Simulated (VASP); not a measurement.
# GdZn (Pm-3m) in VASP: single point with PBEsol+U

Aim: the single point of GdZn with PBEsol+U.

All numbers are computed with VASP 6.6.1; they aren't measurements. Logs are shortened: lines on timing, memory, paths and dates and some standing lists are left out, and cuts for length are marked.

### 1 The cell of the first run

It takes space group Pm-3m (No. 221, cubic). Conventional cell: a = 3.545 Å, b = 3.545 Å, c = 3.545 Å, α = 90.00°, β = 90.00°, γ = 90.00°. Gd (site symmetry m-3m) has 8 Zn at 3.07 Å and 6 Gd at 3.54 Å within 4.0 Å. Within 4.0 Å of Zn (site symmetry m-3m) lie 8 Gd at 3.07 Å and 6 Zn at 3.54 Å.

### 2 Single point, PBEsol+U, collinear spin, ferromagnetic start

Contents of INCAR:

```
SYSTEM = GdZn
ALGO = Normal
EDIFF = 1E-6
ENCUT = 520
GGA = PS
ISIF = 2
ISMEAR = 0
ISPIN = 2
LASPH = .True.
LCHARG = .False.
LDAU = .True.
LDAUJ = 0 0
LDAUL = 3 -1
LDAUPRINT = 1
LDAUTYPE = 2
LDAUU = 6 0
LMAXMIX = 6
LORBIT = 11
LREAL = .False.
LWAVE = .False.
MAGMOM = 8.03 0
NBANDS = 26
NELM = 150
PREC = Accurate
SIGMA = 0.1
```

Contents of KPOINTS:

```
k-points
0
Gamma
  16 16 16
  0 0 0
```

Contents of POSCAR:

```
GdZn
1.0
    3.5446718457      0.0000000000      0.0000000000
    0.0000000000      3.5446718457      0.0000000000
    0.0000000000      0.0000000000      3.5446718457
Gd Zn
1 1
Direct
    0.0000000000      0.0000000000      0.0000000000
    0.5000000000      0.5000000000      0.5000000000
```

Potentials or basis: VASP PAW PBE potentials, release 64 (Gd, Zn).

Command:

```console
$ cat potpaw_PBE.64/Gd/POTCAR potpaw_PBE.64/Zn/POTCAR > POTCAR
$ mpirun -np 1 vasp_std > vasp.out
```

OUTCAR:

```text
SYSTEM = GdZn
   EDIFF = 1E-6
   ENCUT = 520
   GGA = PS
   ISIF = 2
   ISMEAR = 0
   ISPIN = 2
   LASPH = .True.
   LORBIT = 11
   LREAL = .False.
   NELM = 150
   PREC = Accurate

 ion  position               nearest neighbor table
   1  0.000  0.000  0.000-   2 3.07   2 3.07   2 3.07   2 3.07   2 3.07   2 3.07   2 3.07   2 3.07

   2  0.500  0.500  0.500-   1 3.07   1 3.07   1 3.07   1 3.07   1 3.07   1 3.07   1 3.07   1 3.07

  LATTYP: Found a simple cubic cell.
 ALAT       =     3.5446718457

  Lattice vectors:

 A1 = (   3.5446718457,   0.0000000000,   0.0000000000)
 A2 = (   0.0000000000,   3.5446718457,   0.0000000000)
 A3 = (   0.0000000000,   0.0000000000,   3.5446718457)

Analysis of symmetry for initial positions (statically):
=====================================================================
 Subroutine PRICEL returns:
 Original cell was already a primitive cell.

 Routine SETGRP: Setting up the symmetry group for a
 simple cubic supercell.

 Subroutine GETGRP returns: Found 48 space group operations
 (whereof 48 operations were pure point group operations)
 out of a pool of 48 trial point group operations.

The static configuration has the point symmetry O_h .

Analysis of symmetry for dynamics (positions and initial velocities):
=====================================================================
 Subroutine PRICEL returns:
 Original cell was already a primitive cell.

 Routine SETGRP: Setting up the symmetry group for a
 simple cubic supercell.

 Subroutine GETGRP returns: Found 48 space group operations
 (whereof 48 operations were pure point group operations)
 out of a pool of 48 trial point group operations.

The dynamic configuration has the point symmetry O_h .

Analysis of structural, dynamic, and magnetic symmetry:
=====================================================================
 Subroutine PRICEL returns:
 Original cell was already a primitive cell.

 Routine SETGRP: Setting up the symmetry group for a
 simple cubic supercell.

 Subroutine GETGRP returns: Found 48 space group operations
 (whereof 48 operations were pure point group operations)
 out of a pool of 48 trial point group operations.

The overall configuration has the point symmetry O_h .

 Subroutine INISYM returns: Found 48 space group operations
 (whereof 48 operations are pure point group operations),
 and found     1 'primitive' translations

----------------------------------------------------------------------------------------

                                     Primitive cell

  volume of cell :      44.5377

  direct lattice vectors                    reciprocal lattice vectors
     3.544671846  0.000000000  0.000000000     0.282113562  0.000000000  0.000000000
     0.000000000  3.544671846  0.000000000     0.000000000  0.282113562  0.000000000
     0.000000000  0.000000000  3.544671846     0.000000000  0.000000000  0.282113562

  length of vectors
     3.544671846  3.544671846  3.544671846     0.282113562  0.282113562  0.282113562

[... 115 lines left out ...]
 spin polarized calculation
 Gauss-broadening in eV      SIGMA  =   0.10
  energy-cutoff  :      520.00
  volume of cell :       44.54
 maximum number of plane-waves:      1222
 NGX is ok and might be reduce to    28
   NGX = 13   NGY = 13   NGZ = 13

atom =   1  type =  1  l = 3

 onsite density matrix

spin component  1

  0.9896 -0.0000 -0.0007  0.0000 -0.0000 -0.0000  0.0000
 -0.0000  0.9889  0.0000  0.0000 -0.0000  0.0000 -0.0000
 -0.0007  0.0000  0.9899 -0.0000 -0.0000  0.0000 -0.0000
  0.0000  0.0000 -0.0000  0.9890 -0.0000  0.0000  0.0000
 -0.0000 -0.0000 -0.0000 -0.0000  0.9899 -0.0000  0.0007
 -0.0000  0.0000  0.0000  0.0000 -0.0000  0.9905  0.0000
  0.0000 -0.0000 -0.0000  0.0000  0.0007  0.0000  0.9896

spin component  2

  0.0017  0.0000 -0.0008 -0.0000  0.0000  0.0000  0.0000
  0.0000  0.0017  0.0000 -0.0000  0.0000 -0.0000  0.0000
 -0.0008  0.0000  0.0021 -0.0000  0.0000  0.0000 -0.0000
 -0.0000 -0.0000 -0.0000  0.0011  0.0000 -0.0000  0.0000
  0.0000  0.0000  0.0000  0.0000  0.0021  0.0000  0.0008
  0.0000 -0.0000  0.0000 -0.0000  0.0000  0.0027  0.0000
  0.0000  0.0000 -0.0000  0.0000  0.0008  0.0000  0.0017

 occupancies and eigenvectors

  o =  0.0011  v =  0.0000  0.0000  0.0000  0.0000  0.0000  0.0000  0.0000 -0.0001  0.0000 -0.0001  0.0001  0.6124 -0.0000 -0.7906      0.0000  0.0000  0.0000  0.0000  0.0000  0.0000  0.0000  0.0000  0.0000  0.0000  0.0000  0.0000  0.0000  0.0000
  o =  0.0011  v =  0.0000  0.0000  0.0000  0.0000  0.0000  0.0000  0.0000  0.7906 -0.0000  0.6124  0.0001  0.0001 -0.0000 -0.0001      0.0000  0.0000  0.0000  0.0000  0.0000  0.0000  0.0000  0.0000  0.0000  0.0000  0.0000  0.0000  0.0000  0.0000
  o =  0.0011  v =  0.0000  0.0000  0.0000  0.0000  0.0000  0.0000  0.0000  0.0001  0.0000  0.0000 -1.0000  0.0000 -0.0000 -0.0001      0.0000  0.0000  0.0000  0.0000  0.0000  0.0000  0.0000  0.0000  0.0000  0.0000  0.0000  0.0000  0.0000  0.0000
  o =  0.0017  v =  0.0000  0.0000  0.0000  0.0000  0.0000  0.0000  0.0000  0.0000  1.0000 -0.0000 -0.0000  0.0000 -0.0000  0.0000      0.0000  0.0000  0.0000  0.0000  0.0000  0.0000  0.0000  0.0000  0.0000  0.0000  0.0000  0.0000  0.0000  0.0000
  o =  0.0027  v =  0.0000  0.0000  0.0000  0.0000  0.0000  0.0000  0.0000 -0.0000  0.0000  0.0000 -0.0000 -0.7906  0.0001 -0.6124      0.0000  0.0000  0.0000  0.0000  0.0000  0.0000  0.0000  0.0000  0.0000  0.0000  0.0000  0.0000  0.0000  0.0000
  o =  0.0027  v =  0.0000  0.0000  0.0000  0.0000  0.0000  0.0000  0.0000  0.6124  0.0000 -0.7906  0.0000 -0.0000 -0.0000 -0.0000      0.0000  0.0000  0.0000  0.0000  0.0000  0.0000  0.0000  0.0000  0.0000  0.0000  0.0000  0.0000  0.0000  0.0000
  o =  0.0027  v =  0.0000  0.0000  0.0000  0.0000  0.0000  0.0000  0.0000  0.0000  0.0000 -0.0000 -0.0000  0.0001  1.0000  0.0001      0.0000  0.0000  0.0000  0.0000  0.0000  0.0000  0.0000  0.0000  0.0000  0.0000  0.0000  0.0000  0.0000  0.0000
  o =  0.9889  v =  0.0000 -1.0000  0.0000 -0.0000  0.0000  0.0000 -0.0000  0.0000  0.0000  0.0000  0.0000  0.0000  0.0000  0.0000      0.0000  0.0000  0.0000  0.0000  0.0000  0.0000  0.0000  0.0000  0.0000  0.0000  0.0000  0.0000  0.0000  0.0000
  o =  0.9890  v = -0.0000  0.0000 -0.0000 -0.9999  0.0072  0.0000 -0.0093  0.0000  0.0000  0.0000  0.0000  0.0000  0.0000  0.0000      0.0000  0.0000  0.0000  0.0000  0.0000  0.0000  0.0000  0.0000  0.0000  0.0000  0.0000  0.0000  0.0000  0.0000
  o =  0.9890  v = -0.7906 -0.0000 -0.6124  0.0000  0.0002 -0.0000 -0.0002  0.0000  0.0000  0.0000  0.0000  0.0000  0.0000  0.0000      0.0000  0.0000  0.0000  0.0000  0.0000  0.0000  0.0000  0.0000  0.0000  0.0000  0.0000  0.0000  0.0000  0.0000
  o =  0.9890  v =  0.0002  0.0000  0.0002  0.0117  0.6123  0.0000 -0.7905  0.0000  0.0000  0.0000  0.0000  0.0000  0.0000  0.0000      0.0000  0.0000  0.0000  0.0000  0.0000  0.0000  0.0000  0.0000  0.0000  0.0000  0.0000  0.0000  0.0000  0.0000
  o =  0.9905  v =  0.0000 -0.0000  0.0000 -0.0000  0.0083 -0.9999  0.0064  0.0000  0.0000  0.0000  0.0000  0.0000  0.0000  0.0000      0.0000  0.0000  0.0000  0.0000  0.0000  0.0000  0.0000  0.0000  0.0000  0.0000  0.0000  0.0000  0.0000  0.0000
  o =  0.9905  v =  0.6124 -0.0000 -0.7906  0.0000  0.0000 -0.0000  0.0000  0.0000  0.0000  0.0000  0.0000  0.0000  0.0000  0.0000      0.0000  0.0000  0.0000  0.0000  0.0000  0.0000  0.0000  0.0000  0.0000  0.0000  0.0000  0.0000  0.0000  0.0000
  o =  0.9905  v =  0.0000  0.0000 -0.0000  0.0000 -0.7905 -0.0105 -0.6123  0.0000  0.0000  0.0000  0.0000  0.0000  0.0000  0.0000      0.0000  0.0000  0.0000  0.0000  0.0000  0.0000  0.0000  0.0000  0.0000  0.0000  0.0000  0.0000  0.0000  0.0000

 number of electron      30.0000010 magnetization       7.6681341

 Free energy of the ion-electron system (eV)
  ---------------------------------------------------
  ext. energy  EPLUGINS =         0.00000000
  ---------------------------------------------------
  free energy    TOTEN  =       -13.96728747 eV

  energy without entropy =      -13.96006600  energy(sigma->0) =      -13.96367674

 E-fermi :   3.1060     XC(G=0): -11.0306

 val. band max:        3.1038904028   @ k =   0.4375   0.1250   0.0000
 cond. band min:       3.1088553484   @ k =   0.3750   0.2500   0.0625
 fundamental gap:      0.0049649456
 Fermi energy:         3.1060040348

 spin component 1

 k-point     1 :       0.0000    0.0000    0.0000
  band No.  band energies     occupation
      1     -42.1292      1.00000
      2     -19.3058      1.00000
      3     -19.3058      1.00000
      4     -19.3058      1.00000
      5      -4.6704      1.00000
      6      -4.6704      1.00000
[... 1385 lines left out ...]
     25      13.0910      0.00000
     26      13.5009      0.00000

 [... further k-points ...]

------------------------ aborting loop because EDIFF is reached ----------------------------------------

  FORCE on cell =-STRESS in cart. coord.  units (eV):
  Direction    XX          YY          ZZ          XY          YZ          ZX
  --------------------------------------------------------------------------------------
  -------------------------------------------------------------------------------------
  Total        0.1010201      0.1010201      0.1010201      0.0000000     -0.0000000      0.0000000
  in kB        3.6340433      3.6340433      3.6340433      0.0000000     -0.0000000      0.0000000
  external PRESSURE =       3.6340433 kB  Pullay stress =       0.0000000 kB

 VOLUME and BASIS-vectors are now :
 -----------------------------------------------------------------------------
  energy-cutoff  :      520.00
  volume of cell :       44.54
      direct lattice vectors                 reciprocal lattice vectors
     3.544671846  0.000000000  0.000000000     0.282113562  0.000000000  0.000000000
     0.000000000  3.544671846  0.000000000     0.000000000  0.282113562  0.000000000
     0.000000000  0.000000000  3.544671846     0.000000000  0.000000000  0.282113562

 POSITION                                       TOTAL-FORCE (eV/Angst)
 -----------------------------------------------------------------------------------
      0.00000      0.00000      0.00000         0.000000      0.000000      0.000000
      1.77234      1.77234      1.77234         0.000000      0.000000      0.000000
 -----------------------------------------------------------------------------------
    total drift:                                0.000000      0.000000      0.000000

  FREE ENERGIE OF THE ION-ELECTRON SYSTEM (eV)
  ---------------------------------------------------
  free  energy   TOTEN  =       -13.9672874716 eV

  energy  without entropy=      -13.9600660020  energy(sigma->0) =      -13.96367674

 total charge

# of ion       s       p       d       f       tot
--------------------------------------------------
    1        2.053   5.576   0.622   6.935  15.185
    2        0.693   0.421   9.688   0.000  10.802
--------------------------------------------------
tot          2.746   5.996  10.310   6.935  25.987

 magnetization (x)

# of ion       s       p       d       f       tot
--------------------------------------------------
    1        0.001  -0.057   0.222   6.909   7.076
    2       -0.023   0.034   0.012   0.000   0.022
--------------------------------------------------
tot         -0.022  -0.023   0.234   6.909   7.099
```

Run time: 6.8 min. Hardware: 1 thread of Intel Xeon Platinum 8259CL at 2.50GHz (Skylake/Cascade Lake), shared host; peak memory 0.43 GiB.

What came out:

```
Free energy                                           : -13.9673 eV
Pressure                                              : 0.4 GPa
Net moment                                            : 7.67 μB per cell
Site moments                                          : Gd +7.08; Zn +0.02 μB
Valence electrons inside the program's atomic spheres : Gd 15.19; Zn 10.80
```

Eigenvalues of the final occupation matrices:
```tsv
site	spin	trace	eigenvalues
site 1 f	1	6.93	0.99 0.99 0.99 0.99 0.99 0.99 0.99
site 1 f	2	0.01	0.00 0.00 0.00 0.00 0.00 0.00 0.00
```

Caveat: the PAW data sets were made with another functional, which shifts forces and pressure a little; spin-orbit coupling is left out, which moves the levels of the heavy elements. The state reached can hang on the start; a lower one may exist.
